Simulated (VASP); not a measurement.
Wanted: the native input for a VASP 6.6.1 run.

* Task: relaxation of cell and atoms
* Functional: PBE
* Potentials or basis: VASP PAW PBE potentials, release 64 (Fe, Mg)
* Cutoff: 600 eV
* k mesh: 7 × 5 × 4
* Occupations: fermi-dirac, width 0.05 eV
* Spin: collinear spin, ferromagnetic start
* Starting moments: [3.0, 0.0, 0.0, 0.0] μB
* Hubbard terms: Fe d U = 3 eV
* Further INCAR settings: ALGO = Normal; EDIFF = 1e-06; IBRION = 2; EDIFFG = -0.01; NSW = 40; ISIF = 3

The structure of Mg3Fe lies in POSCAR:

```
Mg3Fe
1.0
    2.9333910000      0.0000000000      0.0000000000
    0.0000000000      4.6695680000      0.0000000000
    0.0000000000      0.0000000000      5.1488220000
Fe Mg
1 3
Direct
    0.0000000000      0.0000000000      0.1588130000
    0.0000000000      0.5000000000      0.8578410000
    0.5000000000      0.5000000000      0.3201740000
    0.5000000000      0.0000000000      0.6631730000
```

The cell comes from a database or a generator and needn't be the stable form of this composition.

These files were run (other wordings do the same):

INCAR

```
PREC = Accurate
ENCUT = 600
EDIFF = 1E-6
ISMEAR = -1
SIGMA = 0.05
LREAL = F
LASPH = T
NELM = 150
ALGO = Normal
ISIF = 3
LWAVE = F
LCHARG = F
ISPIN = 2
MAGMOM = 3 0 0 0
LORBIT = 11
LMAXMIX = 4
LDAU = T
LDAUTYPE = 2
LDAUL = 2 -1
LDAUU = 3 0
LDAUJ = 0 0
LDAUPRINT = 1
GGA = PE
IBRION = 2
NSW = 40
EDIFFG = -0.01
```

KPOINTS

```
Automatic mesh
0
Gamma
  7 5 4
```

Potentials or basis: VASP PAW PBE potentials, release 64 (Fe, Mg).

Launch:

```bash
$ cat potpaw_PBE.64/Fe/POTCAR potpaw_PBE.64/Mg/POTCAR > POTCAR
$ mpirun -np 1 vasp_std > vasp.out
```

It gave:

- Relaxed volume: 19.83 Å³/atom
- Relaxed cell: a = 3.041 Å, b = 4.900 Å, c = 5.323 Å, α = 90.00°, β = 90.00°, γ = 90.00°
- Space group after relaxing (to 0.05 Å): Pmm2 (No. 25)
- Energy gained by relaxing: 46.8 meV/atom
- Ionic steps: 18
- Pressure after relaxing: 0.0 GPa
- Largest force after relaxing: 0.010 eV/Å
- Band gap on the k mesh: none (metal or under the smearing width)
- Net moment: 2.95 μB per cell
- Site moments: Fe +3.05; Mg -0.00, -0.02 μB
- Valence electrons inside the program's atomic spheres: Fe 6.77; Mg 0.38, 0.37, 0.36

Caveat: the U is typed as a test and isn't derived for this compound.

Wall time 9.6 min on 1 thread of Intel(R) Xeon(R) Platinum 8375C CPU @ 2.90GHz (Ice Lake) (shared host), peak memory 0.27 GiB.
